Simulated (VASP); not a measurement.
# KTi2BiO6 (Fm-3m) in VASP: single point with r2SCAN

Aim: the single point of KTi2BiO6 with r2SCAN.

Everything below comes from runs of VASP 6.6.1. Logs are shortened: lines on timing, memory, paths and dates and some standing lists are left out, and cuts for length are marked.

## (1) The cell of the first run

Symmetry: Fm-3m, No. 225, cubic system. Conventional cell: a = 7.783 Å, b = 7.783 Å, c = 7.783 Å, α = 90.00°, β = 90.00°, γ = 90.00°. Within 3.6 Å of K (site symmetry m-3m) lie 12 O at 2.75 Å and 8 Ti at 3.37 Å. Ti (site symmetry -43m) has 6 O at 1.95 Å within 2.6 Å. Bi (site symmetry m-3m) has 12 O at 2.75 Å and 8 Ti at 3.37 Å within 3.6 Å. Within 2.6 Å of O (site symmetry mmm) lie 2 Ti at 1.95 Å.

## (2) Single point, r2SCAN

File POSCAR:

```
KTi2BiO6
1.0
    0.0000000000      3.8912591136      3.8912591136
    3.8912591136      0.0000000000      3.8912591136
    3.8912591136      3.8912591136      0.0000000000
K Ti Bi O
1 2 1 6
Direct
    0.0000000000      0.0000000000      0.0000000000
    0.2500000000      0.2500000000      0.2500000000
    0.7500000000      0.7500000000      0.7500000000
    0.5000000000      0.5000000000      0.5000000000
    0.5000000000      0.0000000000      0.0000000000
    0.0000000000      0.5000000000      0.5000000000
    0.0000000000      0.0000000000      0.5000000000
    0.5000000000      0.5000000000      0.0000000000
    0.0000000000      0.5000000000      0.0000000000
    0.5000000000      0.0000000000      0.5000000000
```

File INCAR.step1:

```
PREC = Accurate
ENCUT = 520
ISMEAR = -1
SIGMA = 0.05
LREAL = False
LASPH = True
NELM = 80
NBANDS = 53
GGA = PE
ALGO = Normal
EDIFF = 1E-4
LWAVE = True
LCHARG = False
```

File INCAR.step2:

```
PREC = Accurate
ENCUT = 520
EDIFF = 1E-6
ISMEAR = -1
SIGMA = 0.05
LREAL = False
LASPH = True
NELM = 80
ALGO = Normal
ISIF = 2
LWAVE = False
LCHARG = False
METAGGA = R2SCAN
LMIXTAU = True
NBANDS = 53
ISTART = 1
```

File KPOINTS:

```
regular mesh
0
Gamma
  5 5 5
```

Potentials or basis: VASP PAW PBE potentials, release 64 (K_sv, Ti_sv, Bi_d, O).

Command:

```sh
$ cat potpaw_PBE.64/K_sv/POTCAR potpaw_PBE.64/Ti_sv/POTCAR potpaw_PBE.64/Bi_d/POTCAR potpaw_PBE.64/O/POTCAR > POTCAR
$ cp INCAR.step1 INCAR
$ mpirun -np 1 vasp_std > vasp.out
$ cp INCAR.step2 INCAR
$ mpirun -np 1 vasp_std > vasp.out
```

OUTCAR:

```text
PREC = Accurate
   ENCUT = 520
   EDIFF = 1E-6
   ISMEAR = -1
   LREAL = False
   LASPH = True
   NELM = 80
   ISIF = 2
   METAGGA = R2SCAN
   ISTART = 1

 ion  position               nearest neighbor table
   1  0.000  0.000  0.000-   5 2.75   7 2.75   9 2.75   6 2.75   7 2.75  10 2.75   6 2.75   8 2.75
                             9 2.75   5 2.75   8 2.75  10 2.75
   2  0.250  0.250  0.250-   5 1.95   6 1.95   7 1.95   8 1.95   9 1.95  10 1.95   4 3.37   4 3.37
                             4 3.37   4 3.37
   3  0.750  0.750  0.750-   5 1.95   6 1.95   7 1.95   8 1.95   9 1.95  10 1.95   4 3.37   4 3.37
                             4 3.37   4 3.37
   4  0.500  0.500  0.500-   6 2.75   8 2.75  10 2.75   5 2.75   8 2.75   9 2.75   5 2.75   7 2.75
                            10 2.75   6 2.75   7 2.75   9 2.75   3 3.37   2 3.37   2 3.37   3 3.37
   5  0.500  0.000  0.000-   2 1.95   3 1.95   1 2.75   4 2.75   4 2.75   1 2.75
   6  0.000  0.500  0.500-   2 1.95   3 1.95   4 2.75   1 2.75   1 2.75   4 2.75
   7  0.000  0.000  0.500-   2 1.95   3 1.95   1 2.75   1 2.75   4 2.75   4 2.75
   8  0.500  0.500  0.000-   2 1.95   3 1.95   4 2.75   4 2.75   1 2.75   1 2.75
   9  0.000  0.500  0.000-   2 1.95   3 1.95   1 2.75   4 2.75   1 2.75   4 2.75
  10  0.500  0.000  0.500-   2 1.95   3 1.95   4 2.75   1 2.75   4 2.75   1 2.75

  LATTYP: Found a face centered cubic cell.
 ALAT       =     7.7825182272

  Lattice vectors:

 A1 = (   0.0000000000,   3.8912591136,   3.8912591136)
 A2 = (   3.8912591136,   0.0000000000,   3.8912591136)
 A3 = (   3.8912591136,   3.8912591136,   0.0000000000)

Analysis of symmetry for initial positions (statically):
=====================================================================
 Subroutine PRICEL returns:
 Original cell was already a primitive cell.

 Routine SETGRP: Setting up the symmetry group for a
 face centered cubic supercell.

 Subroutine GETGRP returns: Found 48 space group operations
 (whereof 48 operations were pure point group operations)
 out of a pool of 48 trial point group operations.

The static configuration has the point symmetry O_h .

Analysis of symmetry for dynamics (positions and initial velocities):
=====================================================================
 Subroutine PRICEL returns:
 Original cell was already a primitive cell.

 Routine SETGRP: Setting up the symmetry group for a
 face centered cubic supercell.

 Subroutine GETGRP returns: Found 48 space group operations
 (whereof 48 operations were pure point group operations)
 out of a pool of 48 trial point group operations.

The dynamic configuration has the point symmetry O_h .

 Subroutine INISYM returns: Found 48 space group operations
 (whereof 48 operations are pure point group operations),
 and found     1 'primitive' translations

----------------------------------------------------------------------------------------

                                     Primitive cell

  volume of cell :     117.8421

  direct lattice vectors                    reciprocal lattice vectors
     0.000000000  3.891259114  3.891259114    -0.128493114  0.128493114  0.128493114
     3.891259114  0.000000000  3.891259114     0.128493114 -0.128493114  0.128493114
     3.891259114  3.891259114  0.000000000     0.128493114  0.128493114 -0.128493114

  length of vectors
     5.503071413  5.503071413  5.503071413     0.222556601  0.222556601  0.222556601

  position of ions in fractional coordinates (direct lattice)
     0.000000000  0.000000000  0.000000000
     0.250000000  0.250000000  0.250000000
     0.750000000  0.750000000  0.750000000
     0.500000000  0.500000000  0.500000000
     0.500000000  0.000000000  0.000000000
     0.000000000  0.500000000  0.500000000
     0.000000000  0.000000000  0.500000000
     0.500000000  0.500000000  0.000000000
     0.000000000  0.500000000  0.000000000
     0.500000000  0.000000000  0.500000000

  ion indices of the primitive-cell ions
   primitive index   ion index
                 1           1
                 2           2
                 3           3
                 4           4
                 5           5
                 6           6
                 7           7
                 8           8
                 9           9
                10          10

----------------------------------------------------------------------------------------

 KPOINTS: regular mesh

Automatic generation of k-mesh.
 Grid dimensions read from file:
 generate k-points for:    5    5    5

 Generating k-lattice:

  Cartesian coordinates                     Fractional coordinates (reciprocal lattice)
    -0.025698623  0.025698623  0.025698623     0.200000000  0.000000000  0.000000000
     0.025698623 -0.025698623  0.025698623     0.000000000  0.200000000  0.000000000
     0.025698623  0.025698623 -0.025698623     0.000000000  0.000000000  0.200000000

  Length of vectors
     0.044511320  0.044511320  0.044511320

  Shift w.r.t. Gamma in fractional coordinates (k-lattice)
     0.000000000  0.000000000  0.000000000

 Subroutine IBZKPT returns following result:
 ===========================================

 Found     10 irreducible k-points:

 Following reciprocal coordinates:
            Coordinates               Weight
  0.000000  0.000000  0.000000      1.000000
  0.200000  0.000000  0.000000      8.000000
  0.400000  0.000000  0.000000      8.000000
  0.200000  0.200000  0.000000      6.000000
  0.400000  0.200000  0.000000     24.000000
 -0.400000  0.200000  0.000000     24.000000
 -0.200000  0.200000  0.000000     12.000000
  0.400000  0.400000  0.000000      6.000000
 -0.400000  0.400000  0.000000     12.000000
 -0.400000  0.400000  0.200000     24.000000
   k-points           NKPTS =     10   k-points in BZ     NKDIM =     10   number of bands    NBANDS=     53
   number of dos      NEDOS =    301   number of ions     NIONS =     10
   total plane-waves  NPLWV =  74088
   dimension x,y,z NGX =    42 NGY =   42 NGZ =   42
   dimension x,y,z NGXF=    84 NGYF=   84 NGZF=   84
   ions per type =               1   2   1   6
   NGX,Y,Z   is equivalent  to a cutoff of  12.69, 12.69, 12.69 a.u.
   NGXF,Y,Z  is equivalent  to a cutoff of  25.38, 25.38, 25.38 a.u.
 SYSTEM =  unknown system
   PREC   = accura    normal or accurate (medium, high low for compatibility)
   ISTART =      1    job   : 0-new  1-cont  2-samecut
   ICHARG =      0    charge: 1-file 2-atom 10-const
   ISPIN  =      1    spin polarized calculation?
   LNONCOLLINEAR =      F non collinear calculations
   LSORBIT =      F    spin-orbit coupling
   LASPH  =      T    aspherical Exc in radial PAW
   ENCUT  =  520.0 eV  38.22 Ry    6.18 a.u.  10.23 10.23 10.23*2*pi/ulx,y,z
   NELM   =     80;   NELMIN=  2; NELMDL=  0     # of ELM steps
   EDIFF  = 0.1E-05   stopping-criterion for ELM
   LREAL  =      F    real-space projection
   EDIFFG = 0.1E-04   stopping-criterion for IOM
   NSW    =      0    number of steps for IOM
   IBRION =     -1    ionic relax: 0-MD 1-quasi-New 2-CG
   NFREE  =      0    steps in history (QN), initial steepest desc. (CG)
   ISIF   =      2    stress and relaxation
   ISYM   =      2    0-nonsym 1-usesym 2-fastsym
   POTIM  = 0.5000    time-step for ionic-motion
   TEBEG  =    0.0;   TEEND  =   0.0 temperature during run
   PSTRESS=    0.0 pullay stress
   NELECT =      84.0000    total number of electrons
   NUPDOWN=      -1.0000    fix difference up-down
   EMIN   =  10.00;   EMAX   =-10.00  energy-range for DOS
   EFERMI =   0.00;   METHOD = LEGACY
   ISMEAR =    -1;   SIGMA  =   0.05  broadening in eV -4-tet -1-fermi 0-gaus
   EFERMI_NEDOS =   21; number of points for ismear=-14 and -15
   IALGO  =     38    algorithm
   IMIX   =      4    mixing-type and parameters
     AMIX     =   0.40;   BMIX     =  1.00
     AMIX_MAG =   1.60;   BMIX_MAG =  1.00
  volume/ion in A,a.u.               =      11.78        79.52
  Fermi-wavevector in a.u.,A,eV,Ry     =   1.462405  2.763545 29.097821  2.138630
  Thomas-Fermi vector in A             =   2.578623
   LORBIT       =      0    0 simple, 1 ext, 2 COOP (PROOUT), +10 PAW based schemes
   METAGGA = R2SCAN    functional components
   LHFCALC =     F    Hartree Fock is set to
   AEXX    =    0.0000 exact exchange contribution
   IVDW    =     0    specifies the selected vdW correction
   LEPSILON=     F    determine dielectric tensor
   LRPA    =     F    only Hartree local field effects (RPA)
 non-spin polarized calculation
  energy-cutoff  :      520.00
  volume of cell :      117.84
 maximum number of plane-waves:      3188
 NGX is ok and might be reduce to    42
   NGX = 21   NGY = 21   NGZ = 21

 number of electron      84.0000005 magnetization

 Free energy of the ion-electron system (eV)
  ---------------------------------------------------
  ext. energy  EPLUGINS =         0.00000000
  ---------------------------------------------------
  free energy    TOTEN  =      -152.01518680 eV

  energy without entropy =     -152.01518680  energy(sigma->0) =     -152.01518680

 E-fermi :   5.9749     XC(G=0): -12.1100

 val. band max:        4.8479558349   @ k =   0.0000   0.0000   0.0000
 cond. band min:       7.0996117815   @ k =   0.4000   0.0000   0.0000
 fundamental gap:      2.2516559466
 Fermi energy:         5.9748845221

 k-point     1 :       0.0000    0.0000    0.0000
  band No.  band energies     occupation
      1     -53.8518      2.00000
      2     -53.8465      2.00000
      3     -29.1279      2.00000
      4     -29.1278      2.00000
      5     -29.1278      2.00000
      6     -29.0505      2.00000
[... 45 lines left out ...]
     52      10.9776      0.00000
     53      10.9776      0.00000
[... 502 lines left out ...]
     52      10.1198      0.00000
     53      10.7499      0.00000

------------------------ aborting loop because EDIFF is reached ----------------------------------------

  FORCE on cell =-STRESS in cart. coord.  units (eV):
  Direction    XX          YY          ZZ          XY          YZ          ZX
  --------------------------------------------------------------------------------------
  -------------------------------------------------------------------------------------
  Total        0.5633638      0.5633638      0.5633638     -0.0000000     -0.0000000     -0.0000000
  in kB        7.6594760      7.6594760      7.6594760     -0.0000000     -0.0000000     -0.0000000
  external PRESSURE =       7.6594760 kB  Pullay stress =       0.0000000 kB

 VOLUME and BASIS-vectors are now :
 -----------------------------------------------------------------------------
  energy-cutoff  :      520.00
  volume of cell :      117.84
      direct lattice vectors                 reciprocal lattice vectors
     0.000000000  3.891259114  3.891259114    -0.128493114  0.128493114  0.128493114
     3.891259114  0.000000000  3.891259114     0.128493114 -0.128493114  0.128493114
     3.891259114  3.891259114  0.000000000     0.128493114  0.128493114 -0.128493114

 POSITION                                       TOTAL-FORCE (eV/Angst)
 -----------------------------------------------------------------------------------
      0.00000      0.00000      0.00000         0.000000      0.000000     -0.000000
      1.94563      1.94563      1.94563         0.000000      0.000000      0.000000
      5.83689      5.83689      5.83689        -0.000000     -0.000000      0.000000
      3.89126      3.89126      3.89126         0.000000      0.000000     -0.000000
      0.00000      1.94563      1.94563         0.000000      0.000000     -0.000000
      3.89126      1.94563      1.94563         0.000000      0.000000     -0.000000
      1.94563      1.94563      0.00000         0.000000      0.000000     -0.000000
      1.94563      1.94563      3.89126         0.000000      0.000000     -0.000000
      1.94563      0.00000      1.94563         0.000000      0.000000     -0.000000
      1.94563      3.89126      1.94563         0.000000      0.000000     -0.000000
 -----------------------------------------------------------------------------------
    total drift:                               -0.000000     -0.000000      0.000000

  FREE ENERGIE OF THE ION-ELECTRON SYSTEM (eV)
  ---------------------------------------------------
  free  energy   TOTEN  =      -152.0151868024 eV

  energy  without entropy=     -152.0151868023  energy(sigma->0) =     -152.01518680
```

Wall time 12 min (1 thread of Oxide Virtual Turin-like, shared host); peak memory 0.29 GiB.

Results:

```
Free energy            : -152.0152 eV
Pressure               : 0.8 GPa
Band gap on the k mesh : 2.25 eV (least direct gap 2.38 eV)
```

Caveat: the PAW data sets were made with another functional, which shifts forces and pressure a little; spin-orbit coupling is left out, which moves the levels of the heavy elements; an odd mesh through Γ misses points on the zone boundary, where band edges can lie.
